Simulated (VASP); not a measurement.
# Al3Ir (P6_3/mmc) in VASP: single point with r2SCAN

Aim: the single point of Al3Ir with r2SCAN.

Everything below comes from runs of VASP 6.6.1. Logs are shortened: lines on timing, memory, paths and dates and some standing lists are left out, and cuts for length are marked.

**1. The cell of the first run**

It takes space group P6_3/mmc (No. 194, hexagonal). The conventional cell has a = 4.271 Å, b = 4.271 Å, c = 7.742 Å, α = 90.00°, β = 90.00°, γ = 120.00°. Within 3.3 Å of Al (site symmetry -6m2) lie 3 Ir at 2.47 Å and 6 Al at 2.80 Å. Al (site symmetry 3m) has 4 Ir at 2.55 to 2.80 Å and 7 Al at 2.63 to 2.80 Å within 3.4 Å. Ir (site symmetry -6m2) has 11 Al at 2.47 to 2.80 Å within 3.3 Å.

**2. Single point, r2SCAN**

The input, POSCAR:

```
Al3Ir
1.0
    4.2711092217      0.0000000000      0.0000000000
   -2.1355546108      3.6988890883      0.0000000000
    0.0000000000      0.0000000000      7.7415926293
Al Ir
6 2
Direct
    0.0000000000      0.0000000000      0.2500000000
    0.0000000000      0.0000000000      0.7500000000
    0.3333333333      0.6666666667      0.5799080984
    0.6666666667      0.3333333333      0.0799080984
    0.6666666667      0.3333333333      0.4200919016
    0.3333333333      0.6666666667      0.9200919016
    0.3333333333      0.6666666667      0.2500000000
    0.6666666667      0.3333333333      0.7500000000
```

The input, INCAR.step1:

```
SYSTEM = Al3Ir
ALGO = Normal
EDIFF = 1E-5
ENCUT = 550
GGA = PE
GGA_COMPAT = .FALSE.
ISMEAR = 0
LASPH = .TRUE.
LCHARG = .FALSE.
LREAL = .FALSE.
LWAVE = .TRUE.
NBANDS = 28
NELM = 120
PREC = Accurate
SIGMA = 0.1
```

The input, INCAR.step2:

```
SYSTEM = Al3Ir
ALGO = Normal
EDIFF = 1E-6
ENCUT = 550
GGA_COMPAT = .FALSE.
ISIF = 2
ISMEAR = 0
ISTART = 1
LASPH = .TRUE.
LCHARG = .TRUE.
LELF = .TRUE.
LMIXTAU = .TRUE.
LREAL = .FALSE.
LVHAR = .TRUE.
LWAVE = .FALSE.
METAGGA = R2SCAN
NBANDS = 28
NELM = 120
PREC = Accurate
SIGMA = 0.1
```

The input, KPOINTS:

```
k-points
0
G
  12 12 6
  0 0 0
```

Potentials or basis: VASP PAW PBE potentials, release 64 (Al, Ir).

On the command line:

```
cat potpaw_PBE.64/Al/POTCAR potpaw_PBE.64/Ir/POTCAR > POTCAR
cp INCAR.step1 INCAR
mpirun -np 1 vasp_std > vasp.out
cp INCAR.step2 INCAR
mpirun -np 1 vasp_std > vasp.out
```

OUTCAR:

```text
SYSTEM = Al3Ir
   EDIFF = 1E-6
   ENCUT = 550
   ISIF = 2
   ISMEAR = 0
   ISTART = 1
   LASPH = .TRUE.
   LREAL = .FALSE.
   METAGGA = R2SCAN
   NELM = 120
   PREC = Accurate

 ion  position               nearest neighbor table
   1  0.000  0.000  0.250-   7 2.47   7 2.47   7 2.47   4 2.80   5 2.80   5 2.80   4 2.80   5 2.80
                             4 2.80
   2  0.000  0.000  0.750-   8 2.47   8 2.47   8 2.47   3 2.80   6 2.80   3 2.80   6 2.80   3 2.80
                             6 2.80
   3  0.333  0.667  0.580-   7 2.55   6 2.63   5 2.76   5 2.76   5 2.76   8 2.80   2 2.80   8 2.80
                             2 2.80   2 2.80   8 2.80
   4  0.667  0.333  0.080-   8 2.55   5 2.63   6 2.76   6 2.76   6 2.76   7 2.80   1 2.80   7 2.80
                             1 2.80   1 2.80   7 2.80
   5  0.667  0.333  0.420-   8 2.55   4 2.63   3 2.76   3 2.76   3 2.76   7 2.80   1 2.80   7 2.80
                             1 2.80   1 2.80   7 2.80
   6  0.333  0.667  0.920-   7 2.55   3 2.63   4 2.76   4 2.76   4 2.76   8 2.80   2 2.80   8 2.80
                             2 2.80   2 2.80   8 2.80
   7  0.333  0.667  0.250-   1 2.47   1 2.47   1 2.47   6 2.55   3 2.55   4 2.80   5 2.80   4 2.80
                             5 2.80   4 2.80   5 2.80
   8  0.667  0.333  0.750-   2 2.47   2 2.47   2 2.47   5 2.55   4 2.55   6 2.80   3 2.80   6 2.80
                             3 2.80   6 2.80   3 2.80

  LATTYP: Found a hexagonal cell.
 ALAT       =     4.2711092217
 C/A-ratio  =     1.8125485038

  Lattice vectors:

 A1 = (   4.2711092217,   0.0000000000,   0.0000000000)
 A2 = (  -2.1355546108,   3.6988890883,   0.0000000000)
 A3 = (   0.0000000000,   0.0000000000,   7.7415926293)

Analysis of symmetry for initial positions (statically):
=====================================================================
 Subroutine PRICEL returns:
 Original cell was already a primitive cell.

 Routine SETGRP: Setting up the symmetry group for a
 hexagonal supercell.

 Subroutine GETGRP returns: Found 24 space group operations
 (whereof 12 operations were pure point group operations)
 out of a pool of 24 trial point group operations.

The static configuration has the point symmetry D_3d.
 The point group associated with its full space group is D_6h.

Analysis of symmetry for dynamics (positions and initial velocities):
=====================================================================
 Subroutine PRICEL returns:
 Original cell was already a primitive cell.

 Routine SETGRP: Setting up the symmetry group for a
 hexagonal supercell.

 Subroutine GETGRP returns: Found 24 space group operations
 (whereof 12 operations were pure point group operations)
[... 124 lines left out ...]
   TEBEG  =    0.0;   TEEND  =   0.0 temperature during run
   PSTRESS=    0.0 pullay stress
   NELECT =      36.0000    total number of electrons
   NUPDOWN=      -1.0000    fix difference up-down
   EMIN   =  10.00;   EMAX   =-10.00  energy-range for DOS
   EFERMI =   0.00;   METHOD = LEGACY
   ISMEAR =     0;   SIGMA  =   0.10  broadening in eV -4-tet -1-fermi 0-gaus
   EFERMI_NEDOS =   21; number of points for ismear=-14 and -15
   IALGO  =     38    algorithm
   IMIX   =      4    mixing-type and parameters
     AMIX     =   0.40;   BMIX     =  1.00
     AMIX_MAG =   1.60;   BMIX_MAG =  1.00
  volume/ion in A,a.u.               =      15.29       103.17
  Fermi-wavevector in a.u.,A,eV,Ry     =   1.089001  2.057913 16.135461  1.185923
  Thomas-Fermi vector in A             =   2.225195
   LORBIT       =      0    0 simple, 1 ext, 2 COOP (PROOUT), +10 PAW based schemes
   METAGGA = R2SCAN    functional components
   LHFCALC =     F    Hartree Fock is set to
   AEXX    =    0.0000 exact exchange contribution
   IVDW    =     0    specifies the selected vdW correction
   LEPSILON=     F    determine dielectric tensor
   LRPA    =     F    only Hartree local field effects (RPA)
 non-spin polarized calculation
 Gauss-broadening in eV      SIGMA  =   0.10
  energy-cutoff  :      550.00
  volume of cell :      122.30
 maximum number of plane-waves:      3606
 NGX is ok and might be reduce to    36
   NGX = 17   NGY = 17   NGZ = 29

 number of electron      35.9999997 magnetization

 Free energy of the ion-electron system (eV)
  ---------------------------------------------------
  ext. energy  EPLUGINS =         0.00000000
  ---------------------------------------------------
  free energy    TOTEN  =      -151.25230587 eV

  energy without entropy =     -151.24311315  energy(sigma->0) =     -151.24770951

 E-fermi :   9.3542     XC(G=0): -11.9153

 val. band max:        9.3505281021   @ k =   0.2500   0.1667   0.0000
 cond. band min:       9.3548375440   @ k =   0.5000   0.0000   0.0000
 fundamental gap:      0.0043094420
 Fermi energy:         9.3541706504

 k-point     1 :       0.0000    0.0000    0.0000
  band No.  band energies     occupation
      1      -3.1682      2.00000
      2      -1.2034      2.00000
      3       0.3595      2.00000
      4       3.1342      2.00000
      5       3.6889      2.00000
      6       3.6889      2.00000
[... 733 lines left out ...]
     27      14.4104      0.00000
     28      14.7675      0.00000

 [... further k-points ...]

------------------------ aborting loop because EDIFF is reached ----------------------------------------

  FORCE on cell =-STRESS in cart. coord.  units (eV):
  Direction    XX          YY          ZZ          XY          YZ          ZX
  --------------------------------------------------------------------------------------
  -------------------------------------------------------------------------------------
  Total       -0.1525297     -0.1525297     -0.1781005     -0.0000000      0.0000000     -0.0000000
  in kB       -1.9981253     -1.9981253     -2.3330998     -0.0000000      0.0000000     -0.0000000
  external PRESSURE =      -2.1097835 kB  Pullay stress =       0.0000000 kB

 VOLUME and BASIS-vectors are now :
 -----------------------------------------------------------------------------
  energy-cutoff  :      550.00
  volume of cell :      122.30
      direct lattice vectors                 reciprocal lattice vectors
     4.271109222  0.000000000  0.000000000     0.234131217  0.135175721  0.000000000
    -2.135554611  3.698889088  0.000000000     0.000000000  0.270351442  0.000000000
     0.000000000  0.000000000  7.741592629     0.000000000  0.000000000  0.129172387

 POSITION                                       TOTAL-FORCE (eV/Angst)
 -----------------------------------------------------------------------------------
      0.00000      0.00000      1.93540        -0.000000      0.000000      0.000000
      0.00000      0.00000      5.80619         0.000000      0.000000      0.000000
     -0.00000      2.46593      4.48941        -0.000000      0.000000      0.008729
      2.13555      1.23296      0.61862         0.000000     -0.000000      0.008729
      2.13555      1.23296      3.25218         0.000000     -0.000000     -0.008729
     -0.00000      2.46593      7.12298        -0.000000     -0.000000     -0.008729
     -0.00000      2.46593      1.93540         0.000000      0.000000      0.000000
      2.13555      1.23296      5.80619         0.000000     -0.000000      0.000000
 -----------------------------------------------------------------------------------
    total drift:                               -0.000000      0.000000     -0.000000

  FREE ENERGIE OF THE ION-ELECTRON SYSTEM (eV)
  ---------------------------------------------------
  free  energy   TOTEN  =      -151.2523058665 eV

  energy  without entropy=     -151.2431131519  energy(sigma->0) =     -151.24770951
```

OUTCAR.step1:

```text
SYSTEM = Al3Ir
   EDIFF = 1E-5
   ENCUT = 550
   GGA = PE
   ISMEAR = 0
[... 1000 lines left out ...]
      2.13555      1.23296      3.25218        -0.000000     -0.000000      0.082475
     -0.00000      2.46593      7.12298        -0.000000     -0.000000      0.082475
     -0.00000      2.46593      1.93540         0.000000      0.000000      0.000000
      2.13555      1.23296      5.80619         0.000000     -0.000000      0.000000
 -----------------------------------------------------------------------------------
    total drift:                               -0.000000      0.000000     -0.000000

  FREE ENERGIE OF THE ION-ELECTRON SYSTEM (eV)
  ---------------------------------------------------
  free  energy   TOTEN  =       -45.4536203341 eV

  energy  without entropy=      -45.4415046225  energy(sigma->0) =      -45.44756248
```

OSZICAR.step1:

```text
N       E                     dE             d eps       ncg     rms          rms(c)
DAV:   1     0.181302390023E+03    0.18130E+03   -0.14560E+04  4256   0.117E+03
DAV:   2    -0.312388430706E+02   -0.21254E+03   -0.18894E+03  4256   0.257E+02
DAV:   3    -0.467304171560E+02   -0.15492E+02   -0.14938E+02  5616   0.663E+01
DAV:   4    -0.471435982335E+02   -0.41318E+00   -0.41085E+00  5416   0.119E+01
DAV:   5    -0.471533867640E+02   -0.97885E-02   -0.97828E-02  5416   0.192E+00    0.179E+01
DAV:   6    -0.459853452228E+02    0.11680E+01   -0.47698E+00  6456   0.197E+01    0.407E+00
DAV:   7    -0.456022043736E+02    0.38314E+00   -0.11989E+00  6164   0.943E+00    0.401E+00
DAV:   8    -0.454586863272E+02    0.14352E+00   -0.24917E-01  5352   0.500E+00    0.476E-01
DAV:   9    -0.454544059403E+02    0.42804E-02   -0.20334E-02  6064   0.883E-01    0.340E-01
DAV:  10    -0.454537105907E+02    0.69535E-03   -0.36672E-03  6268   0.530E-01    0.105E-01
DAV:  11    -0.454536360831E+02    0.74508E-04   -0.51996E-04  6180   0.234E-01    0.225E-02
DAV:  12    -0.454536214125E+02    0.14671E-04   -0.36180E-05  4644   0.494E-02    0.104E-02
DAV:  13    -0.454536203341E+02    0.10784E-05   -0.53785E-06  2780   0.158E-02
   1 F= -.45453620E+02 E0= -.45447562E+02  d E =-.121157E-01
```

Wall time 27 min (1 thread of Oxide Virtual Turin-like, shared host); peak memory 0.41 GiB.

What came out:

| Property | Result |
| --- | --- |
| Free energy | -151.2523 eV |
| Pressure | -0.2 GPa |
| Largest force | 0.009 eV/Å |
| Band gap on the k mesh | zero (bands 18 and 19 overlap by 1.46 eV) |

Forces on the atoms (eV/Å):
```
Al   0.000  0.000  0.000
Al   0.000  0.000  0.000
Al   0.000  0.000  0.009
Al   0.000  0.000  0.009
Al   0.000  0.000 -0.009
Al   0.000  0.000 -0.009
Ir   0.000  0.000  0.000
Ir   0.000  0.000  0.000
```

Levels at points of the mesh, in eV from the Fermi level:
```csv
k point,band 16,band 17,band 18,band 19,band 20,band 21
"(0.00, 0.00, 0.00)",-0.75,0.38,1.21,1.34,1.34,2.53
"(0.50, 0.00, 0.00)",-3.66,-1.87,-1.84,0.00,1.03,2.45
"(0.00, 0.00, 0.50)",-0.08,-0.08,-0.08,0.75,0.75,2.90
"(0.50, 0.00, 0.50)",-3.33,-2.61,-2.61,0.55,0.55,1.58
```

Caveat: the PAW data sets were made with another functional, which shifts forces and pressure a little; spin-orbit coupling is left out, which moves the levels of the heavy elements.
